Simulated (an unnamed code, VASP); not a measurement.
# Li2S in two plane-wave programs, part 2 of 2

One calculation is typed for both programs; each brings its own data sets. How far apart do they land? The structure shown is the end of the unnamed-code relaxation below.

VASP 6.6.1 and the unnamed code.

So far: The starting structure; the unnamed code: relaxation, HSE06.

## (3) VASP: single point, HSE06

Level of this step: HSE06; plane waves and PAW (Li_sv, S) (VASP).

The same cell, functional, mesh and smearing now go to VASP, with its own data sets.

Lines of VASP's logs that name or quote its potential files are left out.

The run reads the wave functions of an earlier VASP run, which isn't shown here.

The input, INCAR:

```
SYSTEM = Li2S
PREC = Accurate
ENCUT = 650
EDIFF = 1E-06
NELM = 100
ISMEAR = 0
SIGMA = 0.02
LREAL = .FALSE.
ALGO = Normal
LHFCALC = .TRUE.
AEXX = 0.25
GGA = PE
HFSCREEN = 0.208
LASPH = .TRUE.
NBANDS = 12
PRECFOCK = Fast
LORBIT = 11
LWAVE = .FALSE.
LCHARG = .FALSE.
KPAR = 8
ISIF = 2
```

The input, POSCAR:

```
Li2S
1.0
    0.0000000000      2.8361722712      2.8361722712
    2.8361722712      0.0000000000      2.8361722712
    2.8361722712      2.8361722712      0.0000000000
Li S
2 1
Direct
    0.2500000000      0.2500000000      0.2500000000
    0.7500000000      0.7500000000      0.7500000000
    0.0000000000      0.0000000000      0.0000000000
```

The input, KPOINTS:

```
Automatic mesh
0
Gamma
6 6 6
0 0 0
```

PAW data sets: Li_sv and S (PBE family, release 64).

Command:

```
mpirun -np 8 vasp_std
```

Numbers of over 12 decimals in the logs are rounded to 6 here.

What it wrote:

```text
[banner, memory and clock lines left out]
running    8 mpi-ranks, on    1 nodes
 distrk:  each k-point on    1 cores,    8 groups
 distr:  one band on    1 cores,    1 groups

 POSCAR found type information on POSCAR LiS
 POSCAR found :  2 types and       3 ions
|                                                                             |
|           W    W    AA    RRRRR   N    N  II  N    N   GGGG   !!!           |
|           W    W   A  A   R    R  NN   N  II  NN   N  G    G  !!!           |
|           W    W  A    A  R    R  N N  N  II  N N  N  G       !!!           |
|           W WW W  AAAAAA  RRRRR   N  N N  II  N  N N  G  GGG   !            |
|           WW  WW  A    A  R   R   N   NN  II  N   NN  G    G                |
|           W    W  A    A  R    R  N    N  II  N    N   GGGG   !!!           |
|                                                                             |
|     For optimal performance we recommend to set                             |
|       NCORE = 2 up to number-of-cores-per-socket                            |
|     NCORE specifies how many cores store one orbital (NPAR=cpu/NCORE).      |
|     This setting can greatly improve the performance of VASP for DFT.       |
|     The default, NCORE=1 might be grossly inefficient on modern             |
|     multi-core architectures or massively parallel machines. Do your        |
|     Unfortunately you need to use the default for GW and RPA                |
|     calculations (for HF NCORE is supported but not extensively tested      |
|     yet).                                                                   |
|                                                                             |

 LDA part: xc-table for (Slater+PW92), standard interpolation
 found WAVECAR, reading the header
 POSCAR, INCAR and KPOINTS ok, starting setup
 FFT: planning ... GRIDC
 FFT: planning ... GRID_SOFT
 FFT: planning ... GRID
 reading WAVECAR
 the WAVECAR file was read successfully
 initial charge from wavefunction
 entering main loop
       N       E                     dE             d eps       ncg     rms          rms(c)
DAV:   1    -0.135160453917E+02   -0.13516E+02   -0.21341E-01   384   0.459E+00    0.102E+00
DAV:   2    -0.135176966775E+02   -0.16513E-02   -0.77194E-03   532   0.761E-01    0.741E-01
DAV:   3    -0.135174779048E+02    0.21877E-03   -0.25788E-04   572   0.154E-01    0.427E-01
DAV:   4    -0.135173859374E+02    0.91967E-04   -0.30689E-05   552   0.492E-02    0.239E-01
DAV:   5    -0.135173592835E+02    0.26654E-04   -0.18871E-05   596   0.331E-02    0.131E-01
DAV:   6    -0.135173524860E+02    0.67975E-05   -0.52314E-06   548   0.189E-02    0.705E-02
DAV:   7    -0.135173509485E+02    0.15375E-05   -0.19498E-06   396   0.120E-02    0.367E-02
DAV:   8    -0.135173509113E+02    0.37187E-07   -0.68036E-07   328   0.729E-03
   1 F= -.13517351E+02 E0= -.13517351E+02  d E =-.581482E-21
```

OUTCAR, selected parts (step 3):

```text
ion  position               nearest neighbor table
   1  0.250  0.250  0.250-   3 2.46   3 2.46   3 2.46   3 2.46
   2  0.750  0.750  0.750-   3 2.46   3 2.46   3 2.46   3 2.46
   3  0.000  0.000  0.000-   2 2.46   2 2.46   2 2.46   1 2.46   1 2.46   1 2.46   2 2.46   1 2.46

  LATTYP: Found a face centered cubic cell.
 ALAT       =     5.6723445424

 Subroutine GETGRP returns: Found 48 space group operations
 (whereof 48 operations were pure point group operations)

The static configuration has the point symmetry O_h .

 Found     16 irreducible k-points:

   k-points           NKPTS =     16   k-points in BZ     NKDIM =    216   number of bands    NBANDS=     12

   dimension x,y,z NGX =    36 NGY =   36 NGZ =   36
   dimension x,y,z NGXF=    72 NGYF=   72 NGZF=   72

   ENCUT  =  650.0 eV  47.77 Ry    6.91 a.u.   8.34  8.34  8.34*2*pi/ulx,y,z

   NELECT =      12.0000    total number of electrons

 k-points in reciprocal lattice and weights: Automatic mesh
   0.00000000  0.00000000  0.00000000       0.005
   0.16666667  0.00000000  0.00000000       0.037
   0.33333333  0.00000000  0.00000000       0.037
   0.50000000  0.00000000  0.00000000       0.019
   0.16666667  0.16666667  0.00000000       0.028
   0.33333333  0.16666667  0.00000000       0.111
   0.50000000  0.16666667  0.00000000       0.111
  -0.33333333  0.16666667  0.00000000       0.111
  -0.16666667  0.16666667  0.00000000       0.056
[...]
-0.33333333  0.33333333  0.16666667       0.111
  -0.33333333  0.50000000  0.16666667       0.056

  exchange ACFDT corr.  =         0.00000000  see jH, gK, PRB 81, 115126

 average (electrostatic) potential at core
       1 -56.0684       2 -56.0684       3 -84.1814

 E-fermi :   0.9577

 k-point     1 :       0.0000    0.0000    0.0000
  band No.  band energies     occupation
    ...
      2     -46.2486      2.00000
      3     -11.3879      2.00000
      4       0.8310      2.00000
      5       0.8310      2.00000
      6       0.8310      2.00000
      7       6.2292      0.00000
      8       8.2266      0.00000
      9       8.2266      0.00000
     10       8.2266      0.00000
     11      13.3819      0.00000
    ...

 k-point     2 :       0.1667    0.0000    0.0000
  band No.  band energies     occupation
    ...
      2     -46.2511      2.00000
      3     -11.2735      2.00000
      4      -0.1997      2.00000
      5       0.6717      2.00000
      6       0.6717      2.00000
      7       6.9204      0.00000
      8       8.6234      0.00000
      9       8.6234      0.00000
     10       8.8788      0.00000
     11      12.0768      0.00000
    ...

 k-point     3 :       0.3333    0.0000    0.0000
  band No.  band energies     occupation
    ...
      2     -46.2589      2.00000
      3     -11.0206      2.00000
      4      -1.7226      2.00000
      5       0.3944      2.00000
      6       0.3944      2.00000
      7       7.7724      0.00000
      8       8.7564      0.00000
      9       8.7564      0.00000
     10      10.0715      0.00000
     11      12.6275      0.00000
    ...

  Total       -0.0526764     -0.0526764     -0.0526764     -0.0000000     -0.0000000     -0.0000000
  in kB       -1.8496891     -1.8496891     -1.8496891     -0.0000000     -0.0000000     -0.0000000
  external PRESSURE =      -1.8496891 kB  Pullay stress =       0.0000000 kB

  energy-cutoff  :      650.00
  volume of cell :       45.63
      direct lattice vectors                 reciprocal lattice vectors
     0.000000000  2.836172271  2.836172271    -0.176293946  0.176293946  0.176293946
     2.836172271  0.000000000  2.836172271     0.176293946 -0.176293946  0.176293946
     2.836172271  2.836172271  0.000000000     0.176293946  0.176293946 -0.176293946

 POSITION                                       TOTAL-FORCE (eV/Angst)
 -----------------------------------------------------------------------------------
      1.41809      1.41809      1.41809         0.000000      0.000000      0.000000
      4.25426      4.25426      4.25426        -0.000000     -0.000000     -0.000000
      0.00000      0.00000      0.00000        -0.000000      0.000000      0.000000
 -----------------------------------------------------------------------------------
    total drift:                               -0.000001     -0.000001     -0.000001

  FREE ENERGIE OF THE ION-ELECTRON SYSTEM (eV)
  ---------------------------------------------------
  free  energy   TOTEN  =       -13.5173509113 eV

  energy  without entropy=      -13.5173509113  energy(sigma->0) =      -13.51735091

 total charge
# of ion       s       p       d       tot
------------------------------------------
    1        2.021   0.064   0.000   2.085
    2        2.021   0.064   0.000   2.085
    3        1.296   2.513   0.000   3.809
--------------------------------------------------
tot          5.337   2.642   0.000   7.979

[... 3 further parts left out ...]
```

The run ends at a pressure of -0.18 GPa.

## (4) Side by side

Known differences besides the potentials themselves: exact exchange at q = 0 is treated differently, which shows on coarse meshes; VASP keeps PBE cores, the unnamed code makes them for the functional; the cutoff is 420 eV in the unnamed code and 650 eV in VASP; the unnamed code's pressure holds a Pulay correction, VASP's none; VASP takes a coarser grid for exact exchange (PRECFOCK = Fast). Total energies have different zeros and are not compared.

Compared:

```
              quantity  unnamed  VASP  difference
        pressure (GPa)    0.01  -0.18       +0.19
gap on the k mesh (eV)   4.329  4.324      +0.005
```

A gap on the mesh is an upper bound, since the band edges may lie between its points.

## (5) What came out

| Item | Value |
| --- | --- |
| difference in gap on the k mesh (single point, HSE06) | 0.0055 eV |

What this shows: The difference in gap on the k mesh is 0.0055 eV (single point, HSE06), within the 0.08 eV picked in this series as the mark of a large difference. 1 further pair of this series is not shown here. Such differences can come from data sets, numerical settings and the points named under the comparisons, not from the functional's error against experiment.

[Lines on the potential files, build, host, timing and source positions are cut from VASP's logs without a mark.]

[Logs are printed without paths, hosts, clocks, repeated set-up lines and the standing remarks that a program may print on its own settings, such as how far it seeks lower states.]

[Hosts, paths, dates, database ids (printed as entryN), source tags and the programs' standing remarks are cut or masked in the printed files.]

[VASP runs that did not converge can be left out without a line of their own.]
